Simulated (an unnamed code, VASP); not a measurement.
# AlN in two plane-wave programs, part 2 of 2

One calculation is typed for both programs; each brings its own data sets. How far apart do they land? The cell is taken from a series of runs on this material, whose earlier steps may have relaxed, scaled, displaced or heated it; both programs get it as it stands.

VASP 6.6.1 and the unnamed code.

So far: Starting point; VASP: elastic constants, LDA.

### Step 3. The unnamed code: elastic constants, LDA

Level of this step: the unnamed code beside VASP: Kohn-Sham DFT, plane waves, LDA (unnamed code).

Unnamed-code runs on norm-conserving files, of PseudoDojo where its log says so.

The same cell, functional (in two slightly different forms) and mesh now go to the unnamed code.

input.yaml reads:

```yaml
crystal:
  lattice:
    - [-2.0018546112, 0.0, 2.0018546112]
    - [0.0, 2.0018546112, 2.0018546112]
    - [-2.0018546112, 2.0018546112, 0.0]
  atoms:
    - { symbol: Al, position: [0.5, 0.5, 0.5] }
    - { symbol: "N", position: [0.0, 0.0, 0.0] }
kpoints:
  mp_grid: { grid: [8, 8, 8] }
hamiltonian:
  xc: lda
  pseudopotentials: { kind: nc, accuracy: standard }
scf:
  occupations: { method: fixed }
output:
  forces: true
  stress: true
  eigenvalues: true
basis:
  ecutwfc: 979.61
elastic:
  mode: relaxed_ion
```

Command:

```sh
$ dft run input.yaml --threads 2 --pin off --max-ram 4096MiB --backend cpu --events-out ev --progress --plain --runs-dir out
```

Output:

```text
Warning: basis.ecutwfc = 979.61 eV is below the records' recommended 1142.878222 eV, and the density's cutoff is lower with it unless basis.ecutrho_ratio is high enough to keep the records' density cutoff: compare with a run at a higher cutoff
Engine: dft, aarch64-unknown-linux-gnu
Pseudopotentials: kind: nc
Pseudopotential: Al, nc, valence charge 3, recommended cutoff 598.650497 eV (normal), Al.nc.paw (PseudoDojo's, or run here from an input of PseudoDojo's; its table is named by hamiltonian.pseudopotentials.accuracy)
Pseudopotential: N, nc, valence charge 5, recommended cutoff 1142.878222 eV (normal), N.nc.paw (PseudoDojo's, or run here from an input of PseudoDojo's; its table is named by hamiltonian.pseudopotentials.accuracy)
Functional definition: SPW92
  exchange = slater_x
  correlation = pw_c
Crystal: 2 atoms, lattice volume = 16.045 Å³
Basis set: ecut = 979.61 eV, 1139 PW (Γ)
Bands: 8, of which v1, the nominal top of the filled ones, is band 4 counted from 1 (3 counted from 0)
Symmetry: 48 space group operations
Space group: Fm-3m (ITA 225), of the structure as read, at distance tolerance 2.5e-5 Å
k-points: 29 of 512
Non-local potential: Al, projectors of the file, l = 0: 2, l = 1: 2, l = 2: 2
Non-local potential: N, projectors of the file, l = 0: 2, l = 1: 2
Initial density: superposition of atomic densities (chi_scale 0.1, normalization cell, long waves kept (reshape's long-wave potential 0.00 eV rms))
Initial wavefunctions: pseudopotential atomic-orbital guess
Functional: x = slater, c = lda
SCF iter   1: F=—  HF=-350.444479 eV  |F-HF|=—  |Δ(HF+E_count)|=         —  Δρ=1.44e-1  dr2=3.55e0  ethr=3.10e-3  ⟨swp⟩=5.2  Hψ=1601  notcnv=0  defer=48
preconditioner: auto → none  [insulator: Δε(μ)=6.840 eV  Ē_g=17.963 eV  n_scr=0 (ndim 8)  ℏωp=26.2 eV  f_vac=0.000  ε∞_Penn≈3.1]
SCF iter   2: F=—  HF=-349.392532 eV  |F-HF|=—  |Δ(HF+E_count)|=    1.05e0  Δρ=6.15e-2  dr2=3.13e-1  ethr=3.10e-3  ⟨swp⟩=3.0  Hψ=742  notcnv=0  defer=52
SCF iter   3: F=—  HF=-349.302621 eV  |F-HF|=—  |Δ(HF+E_count)|=   8.99e-2  Δρ=1.91e-2  dr2=2.67e-2  ethr=3.10e-3  ⟨swp⟩=2.3  Hψ=426  notcnv=0  defer=45
SCF iter   4: F=—  HF=-349.295649 eV  |F-HF|=—  |Δ(HF+E_count)|=   6.97e-3  Δρ=6.73e-4  dr2=1.89e-5  ethr=3.34e-4  ⟨swp⟩=2.0  Hψ=295  notcnv=0  defer=53
SCF iter   5: F=—  HF=-349.295667 eV  |F-HF|=—  |Δ(HF+E_count)|=   1.82e-5  Δρ=1.32e-4  dr2=1.10e-6  ethr=2.37e-7  ⟨swp⟩=2.0  Hψ=350  notcnv=0  defer=53
SCF iter   6: F=—  HF=-349.295665 eV  |F-HF|=—  |Δ(HF+E_count)|=   1.50e-6  Δρ=6.13e-6  dr2=5.89e-9  ethr=1.37e-8  ⟨swp⟩=2.3  Hψ=335  notcnv=0  defer=10
SCF iter   7: F=—  HF=-349.295665 eV  |F-HF|=—  |Δ(HF+E_count)|=   1.53e-9  Δρ=4.73e-7  dr2=2.69e-11  ethr=7.36e-11  ⟨swp⟩=2.3  Hψ=338  notcnv=0  defer=10
SCF iter   8: F=—  HF=-349.295665 eV  |F-HF|=—  |Δ(HF+E_count)|=  5.68e-12  Δρ=4.23e-8  dr2=1.49e-13  ethr=3.37e-13 (applied; sched 1.00e-12)  ⟨swp⟩=2.3  Hψ=339  notcnv=0  defer=10
SCF iter   9: F=-349.295665 eV  HF=-349.295665 eV  |F-HF|=0.00e0  |Δ(HF+E_count)|=    0.00e0  Δρ=3.23e-9  dr2=8.53e-16  ethr=1.00e-12  ⟨swp⟩=6.4  Hψ=1262  notcnv=0
SCF 1 converged in 9 iterations: F = -349.295665 eV  dr2 = 8.53e-16
Crystal: 2 atoms, lattice volume = 15.980 Å³
Basis set: ecut = 979.61 eV, 1115 PW (Γ)
Symmetry: 16 space group operations
k-points: 59 of 512
Initial density: handed on by an earlier stage of this run
Initial wavefunctions: those handed on with the density
iter 1 solved again at ethr=2.52e-6 eV; its pass at ethr=3.10e-3 eV (dr2=2.02e-4 eV) is discarded
[...]
preconditioner: auto → none  [insulator: Δε(μ)=4.779 eV  Ē_g=17.080 eV  n_scr=0 (ndim 8)  ℏωp=26.3 eV  f_vac=0.002  ε∞_Penn≈3.4]
[...]
SCF 2 converged in 7 iterations: F = -349.295289 eV  dr2 = 6.97e-14
Crystal: 2 atoms, lattice volume = 16.109 Å³
[...]
SCF 4 converged in 4 iterations: F = -349.295605 eV  dr2 = 1.67e-14
Crystal: 2 atoms, lattice volume = 16.012 Å³
Basis set: ecut = 979.61 eV, 1131 PW (Γ)
[...]
preconditioner: auto → none  [insulator: Δε(μ)=4.768 eV  Ē_g=17.051 eV  n_scr=0 (ndim 8)  ℏωp=26.2 eV  f_vac=0.002  ε∞_Penn≈3.4]
[...]
SCF 5 converged in 4 iterations: F = -349.295567 eV  dr2 = 2.29e-16
Crystal: 2 atoms, lattice volume = 16.044 Å³
Symmetry: 8 space group operations
k-points: 95 of 512
[...]
preconditioner: auto → none  [insulator: Δε(μ)=4.731 eV  Ē_g=17.025 eV  n_scr=0 (ndim 8)  ℏωp=26.2 eV  f_vac=0.002  ε∞_Penn≈3.4]
[...]
SCF 6 converged in 7 iterations: F = -349.295423 eV  dr2 = 1.24e-15
[...]
preconditioner: auto → none  [insulator: Δε(μ)=4.728 eV  Ē_g=17.025 eV  n_scr=0 (ndim 8)  ℏωp=26.2 eV  f_vac=0.002  ε∞_Penn≈3.4]
[...]
SCF iter   3: F=—  HF=-349.295423 eV  |F-HF|=—  |Δ(HF+E_count)|=  2.25e-10  Δρ=1.60e-6  dr2=3.10e-11  ethr=1.89e-12  ⟨swp⟩=2.0  Hψ=1083  notcnv=0  defer=99
SCF iter   4: F=-349.295423 eV  HF=-349.295423 eV  |F-HF|=1.14e-13  |Δ(HF+E_count)|=  6.37e-11  Δρ=4.19e-8  dr2=3.83e-14  ethr=1.00e-12  ⟨swp⟩=4.1  Hψ=3050  notcnv=0
SCF 7 converged in 4 iterations: F = -349.295423 eV  dr2 = 3.83e-14
SCF iter   1: F=—  HF=-349.295620 eV  |F-HF|=—  |Δ(HF+E_count)|=         —  Δρ=2.49e-6  dr2=5.68e-11  ethr=1.00e-12  ⟨swp⟩=6.9  Hψ=5860  notcnv=0  defer=142
preconditioner: auto → none  [insulator: Δε(μ)=4.750 eV  Ē_g=17.026 eV  n_scr=0 (ndim 8)  ℏωp=26.2 eV  f_vac=0.002  ε∞_Penn≈3.4]
SCF iter   2: F=—  HF=-349.295620 eV  |F-HF|=—  |Δ(HF+E_count)|=  1.28e-10  Δρ=1.25e-6  dr2=1.25e-11  ethr=7.10e-13 (applied; sched 1.00e-12)  ⟨swp⟩=1.1  Hψ=1555  notcnv=0  defer=142
SCF iter   3: F=—  HF=-349.295620 eV  |F-HF|=—  |Δ(HF+E_count)|=  4.12e-11  Δρ=3.88e-7  dr2=2.32e-12  ethr=1.56e-13 (applied; sched 1.00e-12)  ⟨swp⟩=2.0  Hψ=1057  notcnv=0  defer=142
SCF iter   4: F=-349.295620 eV  HF=-349.295620 eV  |F-HF|=0.00e0  |Δ(HF+E_count)|=  3.81e-12  Δρ=1.29e-8  dr2=3.88e-15  ethr=1.00e-12  ⟨swp⟩=3.1  Hψ=2993  notcnv=0
SCF 8 converged in 4 iterations: F = -349.295620 eV  dr2 = 3.88e-15
SCF iter   1: F=—  HF=-349.295620 eV  |F-HF|=—  |Δ(HF+E_count)|=         —  Δρ=2.48e-6  dr2=5.67e-11  ethr=1.00e-12  ⟨swp⟩=6.9  Hψ=5935  notcnv=0  defer=135
preconditioner: auto → none  [insulator: Δε(μ)=4.750 eV  Ē_g=17.025 eV  n_scr=0 (ndim 8)  ℏωp=26.2 eV  f_vac=0.002  ε∞_Penn≈3.4]
SCF iter   2: F=—  HF=-349.295620 eV  |F-HF|=—  |Δ(HF+E_count)|=  1.28e-10  Δρ=1.24e-6  dr2=1.24e-11  ethr=7.09e-13 (applied; sched 1.00e-12)  ⟨swp⟩=1.2  Hψ=1554  notcnv=0  defer=135
SCF iter   3: F=—  HF=-349.295620 eV  |F-HF|=—  |Δ(HF+E_count)|=  4.08e-11  Δρ=3.88e-7  dr2=2.33e-12  ethr=1.56e-13 (applied; sched 1.00e-12)  ⟨swp⟩=2.0  Hψ=1070  notcnv=0  defer=135
SCF iter   4: F=-349.295620 eV  HF=-349.295620 eV  |F-HF|=5.68e-14  |Δ(HF+E_count)|=  3.92e-12  Δρ=1.27e-8  dr2=3.68e-15  ethr=1.00e-12  ⟨swp⟩=3.1  Hψ=2998  notcnv=0
SCF 9 converged in 4 iterations: F = -349.295620 eV  dr2 = 3.68e-15
SCF converged after 9 iterations
Free energy (F): -349.295665 eV
Harris-Foulkes:  -349.295665 eV  (|F-HF|=0.00e0)
Internal energy: -349.295665 eV  (E = F + TS)
E sigma→0 (E₀):  -349.295665 eV
Fermi energy:    11.322192 eV
--- Per-component energies (eV) ---
  E_band       = 39.147450
  E_kinetic    = 228.898461
  E_local      = -160.082266  (includes V_loc(G=0)·N_el)
  E_nonlocal   = -21.171277
  E_hartree    = 59.909648
  E_xc         = -117.733917
  E_vxc        = -128.316764  (∫ρ·V_xc dr)
  E_ewald      = -339.116313
  E_smearing   = -0.000000  (= −TS)
  E_closure    = 0.000000  (closes the sum)
  Σ components = -349.295665   (vs F -349.295665, Δ=0.00e0)
--- Forces (eV/Å), atoms counted from 1 ---
  atom   1  Al    -0.00000000    -0.00000000    -0.00000000
  atom   2  N      0.00000000    -0.00000000     0.00000000
  max |Σ_I F_I| component: 2.30e-31 eV/Å
--- Stress (GPa, compression-positive) ---
        0.033441       0.000000      -0.000000
       -0.000000       0.033441      -0.000000
       -0.000000      -0.000000       0.033441
  P = ⅓ Tr σ = 0.0334 GPa (0.334 kbar)
--- Band table (eV; the first three rows and the last of 29) ---
  k-point 0: bands = ["-6.3396", "11.3222", "11.3222", "11.3222", "17.5273", "23.5214", "23.5214", "23.5214"]
  k-point 1: bands = ["-6.0081", "9.8385", "11.1272", "11.1272", "18.3186", "22.3722", "23.9577", "23.9577"]
  k-point 2: bands = ["-5.0600", "6.9455", "10.7043", "10.7043", "18.4965", "22.6269", "23.7371", "23.7371"]
  k-point 28: bands = ["-1.6430", "5.4375", "5.4375", "7.3084", "19.5728", "22.1309", "22.1309", "23.8002"]
--- Elastic constants: 2 strain directions × 4 members + reference (group order 48) ---
  dense FFT box of the reference and of every strained cell: 30×30×30
  strains applied: 11, 23; error gains: componentwise 1.00 (the most a stress slope's error grows in a printed constant), spectral 1.73 (1 for all six strains in a standard setting)
  C = ∂σ_k/∂η_j (tension-positive GPa; Voigt order 11 22 33 23 13 12):
       484.882    170.880    170.880     -0.000      0.000     -0.000
       170.880    484.882    170.880      0.000      0.000     -0.000
       170.880    170.880    484.882     -0.000      0.000     -0.000
         0.000     -0.000     -0.000    330.373     -0.000     -0.000
        -0.000      0.000     -0.000     -0.000    330.373      0.000
        -0.000      0.000      0.000     -0.000      0.000    330.373
  reference stress σ⁰ (GPa):     -0.033     -0.033     -0.033      0.000      0.000      0.000
  C* (energy form; C + prestress term) asymmetry max|C*_kj − C*_jk| = 5.684e-14 GPa — a small one proves nothing (zero by symmetry where the batch's group is 432, −43m or m−3m); a large one is finite-difference/SCF noise where every solve meets its electron count
  moduli (Voigt/Reuss/Hill, GPa): K = 275.55/275.55/275.55   G = 261.02/229.15/245.09   E = 567.12   ν = 0.157
  mechanically stable: yes (min eigenvalue of sym C = 314.00 GPa)
  strain η (Voigt 11):  stress-route row diagonal C_11 = 484.88 GPa, energy-path curvature d²(F+E_count+ΔE)/dδ²/Ω₀ = 485.63 GPa
    cells at ±δ against ±2δ: C11 485.06 and 485.60 GPa, apart by 0.11 % of the column's largest entry
         δ    σ_11 (GPa)             F (eV)   n_scf  n_hpsi   n_pw
    -4.000e-3      -2.0219        -349.2952885       7    9776   1130   relax 0 steps, max|allowed force component| 3.70e-31 eV/Å
    -2.000e-3      -1.0153        -349.2955671       4    7972   1132   relax 0 steps, max|allowed force component| 2.47e-32 eV/Å
     2.000e-3       0.9249        -349.2956047       4    8085   1139   relax 0 steps, max|allowed force component| 1.48e-31 eV/Å
     4.000e-3       1.8628        -349.2953067       6    8478   1139   relax 0 steps, max|allowed force component| 4.24e-30 eV/Å
  strain η (Voigt 23):  stress-route row diagonal C_44 = 330.37 GPa, energy-path curvature d²(F+E_count+ΔE)/dδ²/Ω₀ = 330.78 GPa
    cells at ±δ against ±2δ: C44 330.36 and 330.33 GPa, apart by 0.01 % of the column's largest entry
         δ    σ_23 (GPa)             F (eV)   n_scf  n_hpsi   n_pw
    -4.000e-3      -1.3213        -349.2954231       7   15039   1139   relax 0 steps, max|allowed force component| 1.18e-30 eV/Å
    -2.000e-3      -0.6607        -349.2956204       4   12887   1139   relax 0 steps, max|allowed force component| 1.38e-30 eV/Å
     2.000e-3       0.6607        -349.2956204       4   12795   1139   relax 0 steps, max|allowed force component| 3.08e-30 eV/Å
     4.000e-3       1.3213        -349.2954231       4   12490   1139   relax 0 steps, max|allowed force component| 1.38e-30 eV/Å
```

Wall time 12 s (2 threads of Arm Neoverse N1, shared host); peak memory 0.29 GiB.

### Step 4. Side by side

Known differences besides the potentials themselves: the two LDA forms differ slightly; fixed occupations in the unnamed code, narrow Gaussian smearing in VASP; the cutoff is 979.61 eV in the unnamed code and 600 eV in VASP; VASP's log shows a relativistic correction to its local exchange, the unnamed code's none; VASP takes each elastic constant from one size of strain, the unnamed code from those that its log lists; the unnamed code's log warns that its cutoff lies below the recommended one. Total energies have different zeros and are not compared.

Compared:

```tsv
quantity	unnamed code	VASP	difference
C11 (GPa)	484.9	501.5	-3.31 %
C22 (GPa)	484.9	501.5	-3.31 %
C33 (GPa)	484.9	501.5	-3.31 %
C12 (GPa)	170.9	174.5	-2.05 %
C13 (GPa)	170.9	174.5	-2.05 %
C23 (GPa)	170.9	174.5	-2.05 %
C44 (GPa)	330.4	328.2	+0.67 %
C55 (GPa)	330.4	328.2	+0.67 %
C66 (GPa)	330.4	328.2	+0.67 %
```

### Step 5. Summary of results

| Item | Value |
| --- | --- |
| difference in C11 (elastic constants, LDA) | -3.3 % |

What this shows: The difference in C11 is -3.3 % (elastic constants, LDA), within the 5 % picked in this series as the mark of a large difference. Such differences can come from data sets, numerical settings and the points named under the comparisons, not from the functional's error against experiment.

[Lines on the potential files, build, host, timing and source positions are cut from VASP's logs without a mark.]

[Logs are printed without paths, hosts, clocks, repeated set-up lines and the standing remarks that a program may print on its own settings, such as how far it seeks lower states.]

[Hosts, paths, dates, database ids (printed as entryN), source tags and the programs' standing remarks are cut or masked in the printed files.]

[VASP runs that did not converge can be left out without a line of their own.]
